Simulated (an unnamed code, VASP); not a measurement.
# One calculation of InP, two programs

```
In P
1.0
     0.00366    2.93050    2.93050
     2.93050    0.00366    2.93050
     2.93416    2.93416    0.00000
In P
1 1
Direct
  0.00000 0.00000 0.00000
  0.75000 0.75000 0.75000
```

Change from the starting cell: strain +0.0025 x Voigt [0, 0, 0, 0, 0, 1], atoms carried along.

Alike in both runs: task single point; functional PBE; k mesh 8 × 8 × 8; occupations gaussian, width 0.05 eV; no spin polarisation.

|  | VASP | unnamed code |
| --- | --- | --- |
| version | VASP 6.6.1 | unnamed code |
| potentials or method | VASP PAW PBE potentials, release 64 (In_d, P) | scalar-relativistic, plane waves, PAW |
| plane-wave cutoff (eV) | 520 | 420 |
| valence electrons in the cell | 18 | 18 |

```csv
,VASP,unnamed code,unnamed code less VASP
gap on the k mesh at the Fermi level (eV),0.71,0.71,+0.003
least direct gap on the mesh (eV),0.71,0.71,+0.003
pressure (GPa),3.3,3.3,+0.06
largest component of the traceless stress (GPa),0.18,0.18,+0.001
rms of the force components (eV/Å),0.013,0.013,+0.0001
```

Atom by atom the forces differ by 0.000 eV/Å (rms over components).

Caveats: spin-orbit coupling is left out, which moves the levels of the heavy elements.

How long it took:

- unnamed code: 8.7 s of wall time on 1 thread of an Arm Neoverse V1, started by `dft run input.yaml --threads 1 --pin off --max-ram 2560MiB --backend cpu --events-out ev --progress --plain --runs-dir out`.

Each time is that of a single run on a shared host, so it is rough. A run may also have computed things that aren't shown. The unnamed code was a development build.
